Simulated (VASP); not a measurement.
# BaReO3 (Pm-3m) in VASP: notebook, part 2 of 2

VASP 6.6.1.

## (3) Single point, BLYP

INCAR reads:

```
PREC = Accurate
ENCUT = 700
EDIFF = 1E-6
ISMEAR = -1
SIGMA = 0.1
LREAL = F
LASPH = T
NELM = 120
ALGO = Normal
ISIF = 2
LWAVE = F
LCHARG = T
GGA = B5
ALDAX = 1.0
AGGAX = 1.0
AGGAC = 1.0
ALDAC = 0.0
LELF = T
LVHAR = T
NBANDS = 30
GGA_COMPAT = F
```

KPOINTS reads:

```
Automatic mesh
0
Gamma
  6 6 6
```

POSCAR reads:

```
BaReO3
1.0
    4.0647320000      0.0000000000      0.0000000000
    0.0000000000      4.0647320000      0.0000000000
    0.0000000000      0.0000000000      4.0647320000
Ba Re O
1 1 3
Direct
    0.0000000000      0.0000000000      0.0000000000
    0.5000000000      0.5000000000      0.5000000000
    0.5000000000      0.5000000000      0.0000000000
    0.5000000000      0.0000000000      0.5000000000
    0.0000000000      0.5000000000      0.5000000000
```

Potentials or basis: VASP PAW PBE potentials, release 64 (Ba_sv, Re_sv_GW, O).

Started as:

```sh
$ cat potpaw_PBE.64/Ba_sv/POTCAR potpaw_PBE.64/Re_sv_GW/POTCAR potpaw_PBE.64/O/POTCAR > POTCAR
$ mpirun -np 1 vasp_std > vasp.out
```

OUTCAR:

```text
PREC = Accurate
   ENCUT = 700
   EDIFF = 1E-6
   ISMEAR = -1
   LREAL = F
   LASPH = T
   NELM = 120
   ISIF = 2
   GGA = B5

 ion  position               nearest neighbor table
   1  0.000  0.000  0.000-   3 2.87   4 2.87   5 2.87   4 2.87   5 2.87   3 2.87   5 2.87   5 2.87
                             3 2.87   4 2.87   4 2.87   3 2.87   2 3.52   2 3.52   2 3.52   2 3.52
   2  0.500  0.500  0.500-   3 2.03   4 2.03   5 2.03   3 2.03   4 2.03   5 2.03   1 3.52   1 3.52
                             1 3.52   1 3.52   1 3.52   1 3.52   1 3.52   1 3.52
   3  0.500  0.500  0.000-   2 2.03   2 2.03   1 2.87   1 2.87   1 2.87   1 2.87
   4  0.500  0.000  0.500-   2 2.03   2 2.03   1 2.87   1 2.87   1 2.87   1 2.87
   5  0.000  0.500  0.500-   2 2.03   2 2.03   1 2.87   1 2.87   1 2.87   1 2.87

  LATTYP: Found a simple cubic cell.
 ALAT       =     4.0647320000

  Lattice vectors:

 A1 = (   4.0647320000,   0.0000000000,   0.0000000000)
 A2 = (   0.0000000000,   4.0647320000,   0.0000000000)
 A3 = (   0.0000000000,   0.0000000000,   4.0647320000)

Analysis of symmetry for initial positions (statically):
=====================================================================
 Subroutine PRICEL returns:
 Original cell was already a primitive cell.
[... 175 lines left out ...]
 fundamental gap:      0.0850261202
 Fermi energy:         7.5207509222

 k-point     1 :       0.0000    0.0000    0.0000
  band No.  band energies     occupation
      1     -73.8689      2.00000
      2     -35.9336      2.00000
      3     -35.9336      2.00000
      4     -35.9336      2.00000
      5     -20.3846      2.00000
      6     -12.8009      2.00000
[... 649 lines left out ...]
     29      14.4720      0.00000
     30      14.4720      0.00000

------------------------ aborting loop because EDIFF is reached ----------------------------------------

  FORCE on cell =-STRESS in cart. coord.  units (eV):
  Direction    XX          YY          ZZ          XY          YZ          ZX
  --------------------------------------------------------------------------------------
  -------------------------------------------------------------------------------------
  Total        2.6957307      2.6957307      2.6957307      0.0000000     -0.0000000      0.0000000
  in kB       64.3118986     64.3118986     64.3118986      0.0000000     -0.0000000      0.0000000
  external PRESSURE =      64.3118986 kB  Pullay stress =       0.0000000 kB

 VOLUME and BASIS-vectors are now :
 -----------------------------------------------------------------------------
  energy-cutoff  :      700.00
  volume of cell :       67.16
      direct lattice vectors                 reciprocal lattice vectors
     4.064732000  0.000000000  0.000000000     0.246018680  0.000000000  0.000000000
     0.000000000  4.064732000  0.000000000     0.000000000  0.246018680  0.000000000
     0.000000000  0.000000000  4.064732000     0.000000000  0.000000000  0.246018680

 POSITION                                       TOTAL-FORCE (eV/Angst)
 -----------------------------------------------------------------------------------
      0.00000      0.00000      0.00000         0.000000      0.000000      0.000000
      2.03237      2.03237      2.03237         0.000000      0.000000      0.000000
      2.03237      2.03237      0.00000         0.000000      0.000000      0.000000
      2.03237      0.00000      2.03237         0.000000      0.000000      0.000000
      0.00000      2.03237      2.03237         0.000000      0.000000      0.000000
 -----------------------------------------------------------------------------------
    total drift:                                0.000000      0.000000      0.000000

  FREE ENERGIE OF THE ION-ELECTRON SYSTEM (eV)
  ---------------------------------------------------
  free  energy   TOTEN  =       -38.4052059869 eV

  energy  without entropy=      -38.2935288405  energy(sigma->0) =      -38.34936741
```

OSZICAR:

```text
N       E                     dE             d eps       ncg     rms          rms(c)
DAV:   1     0.412438231841E+03    0.41244E+03   -0.29795E+04  1200   0.178E+03
DAV:   2    -0.219488560298E+02   -0.43439E+03   -0.42428E+03  1558   0.396E+02
DAV:   3    -0.484117795138E+02   -0.26463E+02   -0.26223E+02  1484   0.979E+01
DAV:   4    -0.490151105356E+02   -0.60333E+00   -0.60143E+00  1698   0.132E+01
DAV:   5    -0.490366668590E+02   -0.21556E-01   -0.21551E-01  1520   0.194E+00    0.313E+02
DAV:   6    -0.387833538519E+02    0.10253E+02   -0.51260E+01  1290   0.382E+01    0.314E+02
DAV:   7    -0.384496080431E+02    0.33375E+00   -0.34119E+00  1454   0.103E+01    0.807E+01
DAV:   8    -0.384060121090E+02    0.43596E-01   -0.43251E-01  1362   0.389E+00    0.992E+00
DAV:   9    -0.384042090931E+02    0.18030E-02   -0.28758E-02  1584   0.122E+00    0.653E+00
DAV:  10    -0.384051765604E+02   -0.96747E-03   -0.80112E-03  1388   0.760E-01    0.131E+00
DAV:  11    -0.384051383124E+02    0.38248E-04   -0.36720E-04  1444   0.139E-01    0.148E-01
DAV:  12    -0.384052041000E+02   -0.65788E-04   -0.90032E-05  1290   0.700E-02    0.350E-01
DAV:  13    -0.384052058741E+02   -0.17741E-05   -0.45199E-06  1634   0.146E-02    0.135E-01
DAV:  14    -0.384052059869E+02   -0.11284E-06   -0.68478E-07   836   0.575E-03
   1 F= -.38405206E+02 E0= -.38349367E+02  d E =-.111677E+00
```

stdout:

```text
POSCAR found type information on POSCAR BaReO
 POSCAR found :  3 types and       5 ions
 scaLAPACK will be used
 -----------------------------------------------------------------------------
|                                                                             |
|                                                                             |
|     You enforced a specific xc type in the INCAR file but a different       |
|     I HOPE YOU KNOW WHAT YOU ARE DOING!                                     |
|                                                                             |
 -----------------------------------------------------------------------------

 LDA part: xc-table for (Slater(with rela. corr.)+VWN5), standard interpolation
 POSCAR, INCAR and KPOINTS ok, starting setup
 FFT: planning ... GRIDC
 FFT: planning ... GRID_SOFT
 FFT: planning ... GRID
 WAVECAR not read
 entering main loop
```

Run time: 92 s. Hardware: 1 thread of AMD EPYC 7R43 (Zen 3), shared host; peak memory 0.21 GiB.

What came out:

- Free energy: -38.4052 eV
- Pressure: 6.4 GPa
- Band gap on the k mesh: zero (an odd number of electrons rules out a gap without spin polarisation)

Levels at points of the mesh, in eV from the Fermi level:
```csv
k point,band 19,band 20,band 21,band 22,band 23,band 24
"(0.00, 0.00, 0.00)",-3.63,-3.63,-2.33,-2.33,-2.33,1.21
"(0.50, 0.00, 0.00)",-4.16,-4.16,-2.16,0.27,0.27,1.22
"(0.50, 0.50, 0.00)",-4.16,-3.36,0.29,0.29,1.04,2.05
"(0.50, 0.50, 0.50)",-3.28,-3.28,1.36,1.36,1.36,3.50
```

Caveat: the cell stands under pressure; the PAW data sets were made with another functional, which shifts forces and pressure a little; spin-orbit coupling is left out, which moves the levels of the heavy elements; an odd number of electrons without spin polarisation forces a metal; a magnetic or distorted state may lie lower.

The gap in the log of VASP goes by the Fermi energy; the results here count the filled bands.